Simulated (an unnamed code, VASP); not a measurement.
## SnS2 (SnS2 monolayer (from P6_3mc)) in two plane-wave programs

Aim: how closely do two programs agree when they are given the same cell, functional and k mesh? The structure shown is the start of the unnamed-code relaxation below; VASP solves that cell, so the two are compared at the walk's first step.

Method: plane waves, with VASP 6.6.1 beside it; PBEsol, in the unnamed code.

## 1. Set-up

The cell holds 3 atoms: 1 Sn and 2 S. Cell: a = 3.676 Å, b = 3.676 Å, c = 29.644 Å, α = 90.0°, β = 90.0°, γ = 120.0°. Vacuum lies along c. The height across the vacuum is the one that the program set for its solve, not the one typed.

## 2. The unnamed code: relaxation, PBEsol

The unnamed code runs on its default PAW (the set named soft_2) files.

The two programs are compared at the cell with which this relaxation starts, whose forces are those of its first step.

input.yaml

```yaml
crystal:
  lattice:
    - [3.675847, 0.0, 0.0]
    - [-1.837923, 3.183377, 0.0]
    - [0.0, 0.0, 26.922064]
  atoms:
    - { symbol: Sn, position: [1.0, 1.0, 0.4999935] }
    - { symbol: S, position: [0.3333333, 0.6666667, 0.4457311] }
    - { symbol: S, position: [0.6666667, 0.3333333, 0.5542689] }
  periodic: [true, true, false]
basis:
  ecutwfc: 420
  xc_grid: 2
hamiltonian:
  xc: pbesol
kpoints:
  mp_grid: { grid: [10, 10, 1] }
scf:
  occupations: { method: fermi_dirac, width: 0.02 }
  max_iter: 100
relax:
  f_tol: 0.005
  max_steps: 60
  cell: {}
output:
  forces: true
checkpoint:
  write: "../cell.run"
  compress: false
  write_wavefunctions: false
  write_every: 100000
```

Launch:

```
> dft run input.yaml --threads 4 --pin off --max-ram 10362MiB --backend cpu --events-out ev --progress --plain --runs-dir out
```

Numbers of over 12 decimals in the logs are rounded to 6 here.

The program printed:

```text
Warning: crystal.periodic: the lattice vector that does not repeat stood 0.000° off the slab's normal, 26.922 Å along it as the deck builds it. The run solves the slab on a vector along the normal, 29.644 Å long, with every atom where it was (on the deck's vector they left 24.00 Å outside them, and the widest stretch free of ions among them is 1.46 Å). A fractional position that the run reports is one of the run's ce [...]
Warning: the atoms were moved onto the symmetric positions of the space group found under crystal.symmetry.tolerance 1.0e-5 (fractional; no operation is sought that the atoms, as they stand in a round, miss by more than twice it, and no atom is moved by as much as it), and the run uses the moved positions. Before a round's move an operation carried an atom to 2.33e-4 Å from where it should land, the largest such dist [...]
[...]
Crystal: 3 atoms, lattice volume = 340.828 Å³
Basis set: ecut = 420 eV, 6543 PW (Γ), exchange–correlation on 50×50×400 points (8 copies of the dense FFT grid, shifted against one another)
Initial density: handed on by an earlier stage of this run
Initial wavefunctions: those handed on with the density
iter 1 solved again at ethr=7.72e-6 eV; its pass at ethr=3.10e-3 eV (dr2=2.01e-3 eV) is discarded
SCF iter   1: F=—  HF=-7720.805167 eV  |F-HF|=—  |Δ(HF+E_count)|=         —  Δρ=7.46e-4  dr2=1.97e-3  ethr=7.72e-6  ⟨swp⟩=3.2  Hψ=2417  notcnv=0
preconditioner: auto → none  [insulator: Δε(μ)=1.510 eV  Ē_g=15.927 eV  σ=0.020 eV  W_gap=1.00  n_scr=16 (ndim 8)  ℏωp=10.3 eV  f_vac=0.770  D(μ)=0.00/eV (n_scr^D=0)  ε∞_Penn≈1.4]
SCF iter   2: F=—  HF=-7720.804468 eV  |F-HF|=—  |Δ(HF+E_count)|=   6.99e-4  Δρ=2.66e-4  dr2=2.26e-4  ethr=7.57e-6  ⟨swp⟩=2.4  Hψ=354  notcnv=0
SCF iter   3: F=—  HF=-7720.804423 eV  |F-HF|=—  |Δ(HF+E_count)|=   4.46e-5  Δρ=1.10e-4  dr2=1.25e-4  ethr=8.71e-7  ⟨swp⟩=3.6  Hψ=500  notcnv=0
SCF iter   4: F=—  HF=-7720.804393 eV  |F-HF|=—  |Δ(HF+E_count)|=   3.06e-5  Δρ=3.64e-5  dr2=2.89e-6  ethr=4.80e-7  ⟨swp⟩=2.4  Hψ=355  notcnv=0
SCF iter   5: F=—  HF=-7720.804393 eV  |F-HF|=—  |Δ(HF+E_count)|=   1.85e-7  Δρ=1.19e-5  dr2=4.33e-7  ethr=1.11e-8  ⟨swp⟩=3.3  Hψ=523  notcnv=0
SCF iter   6: F=-7720.804393 eV  HF=-7720.804393 eV  |F-HF|=1.40e-8  |Δ(HF+E_count)|=   1.32e-7  Δρ=2.83e-6  dr2=2.24e-8  ethr=1.15e-9  ⟨swp⟩=6.6  Hψ=1115  notcnv=0
SCF 2 converged in 6 iterations: F = -7720.804393 eV  dr2 = 2.24e-8
relax step   2: F+E_penalty+E_count = -7720.80439279 eV  Δ(F+E_penalty+E_count) = -3.458e-3 eV  max|allowed force component| = 1.212e-1 eV/Å  Δτ_max = 0.0250 Å  P = -0.162 N/m  Ω = 340.828 Å³  energy of the carried Pulay correction = +3.234e-4 eV  fix = [c, alpha, beta]  reactions: c -0.000 N/m  (6 SCF iters, dr2 threshold 3.00e-7 eV, accepted)
[...]
relax step   3: F+E_penalty+E_count = -7720.80510542 eV  Δ(F+E_penalty+E_count) = -7.126e-4 eV  max|allowed force component| = 7.558e-2 eV/Å  Δτ_max = 0.0164 Å  P = +0.292 N/m  Ω = 340.104 Å³  energy of the carried Pulay correction = +3.624e-4 eV  fix = [c, alpha, beta]  reactions: c +0.000 N/m  (5 SCF iters, dr2 threshold 3.00e-7 eV, accepted)
[...]
relax step   4: F+E_penalty+E_count = -7720.80573423 eV  Δ(F+E_penalty+E_count) = -6.288e-4 eV  max|allowed force component| = 9.054e-4 eV/Å  Δτ_max = 0.0047 Å  P = -0.004 N/m  Ω = 341.240 Å³  energy of the carried Pulay correction = +3.012e-4 eV  fix = [c, alpha, beta]  reactions: c -0.000 N/m  (4 SCF iters, dr2 threshold 3.00e-7 eV, accepted)
[...]
relax step   5: F+E_penalty+E_count = -7720.80543600 eV  Δ(F+E_penalty+E_count) = +2.982e-4 eV  max|allowed force component| = 7.107e-4 eV/Å  Δτ_max = 0.0000 Å  P = -0.004 N/m  Ω = 341.240 Å³  fix = [c, alpha, beta]  reactions: c -0.000 N/m  stress off target by 4.36e-3 N/m on what of the cell is left free  SCF on the basis re-selected at this cell (its energy is not comparable with the rows above)  (8 SCF iters)
basis re-selected at this cell: Δ(F+E_penalty+E_count) = +2.982e-4 eV, ΔP = -0.000 N/m vs the last step (what re-selecting the basis moved, of the pressure what is left beyond the Pulay correction that the steps carried, after the strain that the cell walked since its last selection, with what the two solves' SCF thresholds leave and, on support functions, any second-order correction that the steps lacked; it is no m [...]
SCF converged after 8 iterations
Free energy (F): -7720.805436 eV
Harris-Foulkes:  -7720.805436 eV  (|F-HF|=6.37e-12)
Internal energy: -7720.805436 eV  (E = F + TS)
E sigma→0 (E₀):  -7720.805436 eV
Fermi energy:    -5.985530 eV
--- Per-component energies (eV) ---
  E_band       = -459.037322
  E_kinetic    = 400.520211
  E_local      = -33601.163223  (includes V_loc(G=0)·N_el)
  E_nonlocal   = 29.103377
  E_hartree    = 16677.960115
  E_xc         = -569.201467
  E_vxc        = -269.138992  (∫ρ·V_xc dr)
  E_paw        = -5239.651071  (= ΣΔE_a)
  E_vpaw       = -374.278957  (= ΣTr[D̂ρ^β])
  E_aug_tail   = 0.000003  (compensation charges beyond the density's cutoff)
  E_ewald      = 14581.217881
  E_core_change = 0.408738  (= ΣΔE_core)
  E_smearing   = -0.000000  (= −TS)
  E_closure    = 0.000000  (closes the sum)
  Σ components = -7720.805436   (vs F -7720.805436, Δ=0.00e0)
--- Forces (eV/Å), atoms counted from 1 ---
  atom   1  Sn     0.00000000     0.00000000     0.00000000
  atom   2  S     -0.00000000     0.00000000     0.00071069
  atom   3  S      0.00000000     0.00000000    -0.00071069
  max |Σ_I F_I| component: 9.25e-18 eV/Å
--- 2D stress c σ (N/m, compression-positive) ---
       -0.004364      -0.000000      -0.000000
       -0.000000      -0.004364       0.000000
       -0.000000       0.000000      -0.000000
  P = ½ c Tr σ = -0.0044 N/m
--- Relaxed structure (4 steps of the walk, 4 accepted, 1 SCFs on fresh bases) ---
  F+E_penalty+E_count = -7720.80543600 eV   max|allowed force component| = 7.107e-4 eV/Å   (the final SCF, on the basis selected at the relaxed cell)
  cell:  # Å, volume = 341.2398 Å³
    - [3.645820, -2.86317030873975e-7, 0]
    - [-1.822910, 3.157373, 0]
    - [0, 0, 29.644123]
  atoms:
    - { symbol: Sn, position: [1.0, 1.0, 0.454086] }
    - { symbol: S, position: [0.333333, 0.666667, 0.404354] }
    - { symbol: S, position: [0.666667, 0.333333, 0.503818] }
```

Wall time 5.5 s (4 threads of Arm Neoverse V2, shared host); peak memory 0.62 GiB.

## 3. VASP: single point, PBEsol, start cell

The same cell, functional, mesh and smearing now go to VASP, with its own data sets.

Lines of VASP's logs that name or quote its potential files are left out.

INCAR

```
SYSTEM = SnS2
PREC = Accurate
ENCUT = 400
EDIFF = 1E-06
NELM = 120
ISMEAR = -1
SIGMA = 0.02
LREAL = .FALSE.
ALGO = Normal
GGA = PS
NBANDS = 19
LORBIT = 11
LWAVE = .FALSE.
LCHARG = .FALSE.
ISIF = 2
LDIPOL = .TRUE.
IDIPOL = 3
DIPOL = 0.5 0.5 0.454
LVHAR = .TRUE.
LASPH = .TRUE.
GGA_COMPAT = .FALSE.
EFERMI = MIDGAP
NELMDL = -8
```

POSCAR

```
SnS2
1.0
    3.6758470000      0.0000000000      0.0000000000
   -1.8379230000      3.1833770000      0.0000000000
    0.0000000000      0.0000000000     29.6441230000
Sn S
1 2
Direct
    0.0000000000      0.0000000000      0.4540857559
    0.3333331903      0.6666665620      0.4048000678
    0.6666668097      0.3333334380      0.5033714102
```

KPOINTS

```
Automatic mesh
0
Gamma
10 10 1
0 0 0
```

Potentials, in the order of the species: Sn_d and S (PBE family, release 64).

Launch:

```
> mpirun -np 1 vasp_std
```

The program printed:

```text
[banner, memory and clock lines left out]
running    1 mpi-ranks, on    1 nodes
 distrk:  each k-point on    1 cores,    1 groups
 distr:  one band on    1 cores,    1 groups

 POSCAR found type information on POSCAR SnS
 POSCAR found :  2 types and       3 ions
|                                                                             |
|               ----> ADVICE to this user running VASP <----                  |
|                                                                             |
|     You enforced a specific xc type in the INCAR file but a different       |
|     [... a line on the potential file left out ...]
|     I HOPE YOU KNOW WHAT YOU ARE DOING!                                     |
|                                                                             |

 LDA part: xc-table for (Slater+PW92), standard interpolation
 POSCAR, INCAR and KPOINTS ok, starting setup
 FFT: planning ... GRIDC
 FFT: planning ... GRID_SOFT
 FFT: planning ... GRID
 WAVECAR not read
 entering main loop
       N       E                     dE             d eps       ncg     rms          rms(c)
DAV:   1     0.172834930511E+03    0.17283E+03   -0.95673E+03   652   0.846E+02
DAV:   2     0.682008664859E+01   -0.16601E+03   -0.16172E+03   711   0.219E+02
DAV:   3    -0.140111597235E+02   -0.20831E+02   -0.20764E+02   660   0.889E+01
DAV:   4    -0.147082837184E+02   -0.69712E+00   -0.69638E+00   791   0.195E+01
DAV:   5    -0.147170964878E+02   -0.88128E-02   -0.88114E-02   817   0.210E+00
DAV:   6    -0.147171711458E+02   -0.74658E-04   -0.74657E-04   797   0.187E-01
DAV:   7    -0.147171744402E+02   -0.32944E-05   -0.32945E-05   847   0.313E-02
DAV:   8    -0.147171744768E+02   -0.36589E-07   -0.36518E-07   658   0.369E-03    0.822E+00
DAV:   9    -0.142758392679E+02    0.44134E+00   -0.92241E-01   813   0.110E+01    0.578E+00
DAV:  10    -0.142522672908E+02    0.23572E-01   -0.44669E-01   695   0.492E+00    0.834E-01
DAV:  11    -0.142366622091E+02    0.15605E-01   -0.85165E-02   756   0.300E+00    0.647E-01
DAV:  12    -0.142368884276E+02   -0.22622E-03   -0.47704E-03   604   0.443E-01    0.205E-01
DAV:  13    -0.142368750987E+02    0.13329E-04   -0.57763E-04   788   0.229E-01    0.111E-01
DAV:  14    -0.142368769032E+02   -0.18046E-05   -0.12970E-04   716   0.785E-02    0.374E-02
[...]
DAV:  18    -0.142370090253E+02   -0.80628E-04   -0.12948E-05   572   0.166E-02    0.973E-03
DAV:  19    -0.142370152466E+02   -0.62213E-05   -0.52163E-07   630   0.643E-03    0.462E-03
DAV:  20    -0.142370290275E+02   -0.13781E-04   -0.62584E-07   558   0.469E-03    0.317E-03
DAV:  21    -0.142370327740E+02   -0.37466E-05   -0.11574E-07   601   0.236E-03    0.570E-04
DAV:  22    -0.142370372046E+02   -0.44305E-05   -0.79693E-08   569   0.888E-04    0.915E-04
DAV:  23    -0.142370388779E+02   -0.16733E-05   -0.26565E-08   579   0.539E-04    0.446E-04
DAV:  24    -0.142370400947E+02   -0.12168E-05   -0.17913E-08   537   0.459E-04    0.256E-04
DAV:  25    -0.142370405820E+02   -0.48731E-06   -0.42522E-09   529   0.417E-04
   1 F= -.14237041E+02 E0= -.14237041E+02  d E =-.359064E-18
```

From OUTCAR (step 3):

```text
ion  position               nearest neighbor table
   1  0.000  0.000  0.454-   3 2.58   3 2.58   2 2.58   2 2.58   3 2.58   2 2.58
   2  0.333  0.667  0.405-   1 2.58   1 2.58   1 2.58
   3  0.667  0.333  0.503-   1 2.58   1 2.58   1 2.58

  LATTYP: Found a hexagonal cell.
 ALAT       =     3.6758470000
 C/A-ratio  =     8.0645693360

 Subroutine GETGRP returns: Found 12 space group operations
 (whereof  6 operations were pure point group operations)

The static configuration has the point symmetry C_3v.
 The point group associated with its full space group is D_3d.

 Found     14 irreducible k-points:

   k-points           NKPTS =     14   k-points in BZ     NKDIM =     14   number of bands    NBANDS=     19

   dimension x,y,z NGX =    24 NGY =   24 NGZ =  196
   dimension x,y,z NGXF=    48 NGYF=   48 NGZF=  392

   ENCUT  =  400.0 eV  29.40 Ry    5.42 a.u.   5.99  5.99 48.34*2*pi/ulx,y,z

   NELECT =      26.0000    total number of electrons

 k-points in reciprocal lattice and weights: Automatic mesh
   0.00000000  0.00000000  0.00000000       0.010
   0.10000000 -0.00000000  0.00000000       0.060
   0.20000000 -0.00000000  0.00000000       0.060
   0.30000000  0.00000000  0.00000000       0.060
   0.40000000  0.00000000  0.00000000       0.060
   0.50000000 -0.00000000  0.00000000       0.030
   0.10000000  0.10000000  0.00000000       0.060
   0.20000000  0.10000000  0.00000000       0.120
   0.30000000  0.10000000  0.00000000       0.120
[...]
0.40000000  0.20000000  0.00000000       0.060
   0.30000000  0.30000000  0.00000000       0.060

 dipolmoment           0.000000      0.000000      0.000012 electrons x Angstroem

 average (electrostatic) potential at core
       1-110.6144       2 -94.8422       3 -94.8421

 E-fermi :  -3.8346

 k-point     1 :       0.0000    0.0000    0.0000
  band No.  band energies     occupation
    ...
      9      -5.3762      2.00000
     10      -5.1109      2.00000
     11      -5.1109      2.00000
     12      -4.7163      2.00000
     13      -4.7163      2.00000
     14      -2.2042      0.00000
     15      -0.9123      0.00000
     16       0.7666      0.00000
     17       0.7666      0.00000
     18       1.8835      0.00000
    ...

 k-point     2 :       0.1000   -0.0000    0.0000
  band No.  band energies     occupation
    ...
      9      -5.9049      2.00000
     10      -5.4281      2.00000
     11      -5.3253      2.00000
     12      -5.1299      2.00000
     13      -4.6230      2.00000
     14      -1.8065      0.00000
     15      -0.3726      0.00000
     16       0.6387      0.00000
     17       1.0187      0.00000
     18       1.9879      0.00000
    ...

 k-point     3 :       0.2000   -0.0000    0.0000
  band No.  band energies     occupation
    ...
      9      -7.1449      2.00000
     10      -5.9618      2.00000
     11      -5.9545      2.00000
     12      -5.2108      2.00000
     13      -4.6236      2.00000
     14      -1.7655      0.00000
     15       0.1240      0.00000
     16       1.3171      0.00000
     17       1.5628      0.00000
     18       2.2298      0.00000
    ...

  Total       -0.5281809     -0.5281809      0.0573712     -0.0000001      0.0000000      0.0000000
  in kB       -2.4395467     -2.4395469      0.2649846     -0.0000004      0.0000000      0.0000000
  external PRESSURE =      -1.5380363 kB  Pullay stress =       0.0000000 kB

  energy-cutoff  :      400.00
  volume of cell :      346.88
      direct lattice vectors                 reciprocal lattice vectors
     3.675847000  0.000000000  0.000000000     0.272046143  0.157065866  0.000000000
    -1.837923000  3.183377000  0.000000000     0.000000000  0.314131817  0.000000000
     0.000000000  0.000000000 29.644123000     0.000000000  0.000000000  0.033733499

 POSITION                                       TOTAL-FORCE (eV/Angst)
 -----------------------------------------------------------------------------------
      0.00000      0.00000     13.46097        -0.000000     -0.000000     -0.000000
     -0.00000      2.12225     11.99994        -0.000000      0.000000     -0.027744
      1.83792      1.06113     14.92200         0.000000      0.000000      0.027744
 -----------------------------------------------------------------------------------
    total drift:                                0.000000      0.000000      0.001039

  FREE ENERGIE OF THE ION-ELECTRON SYSTEM (eV)
  ---------------------------------------------------
  free  energy   TOTEN  =       -14.2370405820 eV

  energy  without entropy=      -14.2370405820  energy(sigma->0) =      -14.23704058

 vacuum level on the upper side and lower side of the slab         2.201         2.200

 total charge
# of ion       s       p       d       tot
------------------------------------------
    1        1.018   1.049  10.145  12.212
    2        1.358   2.316   0.000   3.674
    3        1.358   2.316   0.000   3.674
--------------------------------------------------
tot          3.734   5.681  10.145  19.560

[... 3 further parts left out ...]
```

## 4. Comparison

Known differences besides the potentials themselves: the unnamed code cuts the interaction across the vacuum, VASP repeats the sheet with a dipole correction (LDIPOL); the cutoff is 420 eV in the unnamed code and 400 eV in VASP; the unnamed code makes its cores anew for this functional, VASP keeps those of its PBE data sets. Total energies have different zeros and are not compared.

The largest component of a force difference here is 3 meV/Å. Where the cell holds vacuum, a pressure given here is an average over it and none of the material.

## 5. Results

```json
{
 "r.m.s. force difference (single point, PBEsol, start cell)": "1.3 meV/Å"
}
```

In words: The r.m.s. force difference is 1.3 meV/Å (single point, PBEsol, start cell), within the 12 meV/Å picked in this series as the mark of a large difference. Such differences can come from data sets, numerical settings and the points named under the comparisons, not from the functional's error against experiment.

[Lines on the potential files, build, host, timing and source positions are cut from VASP's logs without a mark.]

[Logs are printed without paths, hosts, clocks, repeated set-up lines and the standing remarks that a program may print on its own settings, such as how far it seeks lower states.]

[Hosts, paths, dates, database ids (printed as entryN), source tags and the programs' standing remarks are cut or masked in the printed files.]

[VASP runs that did not converge can be left out without a line of their own.]
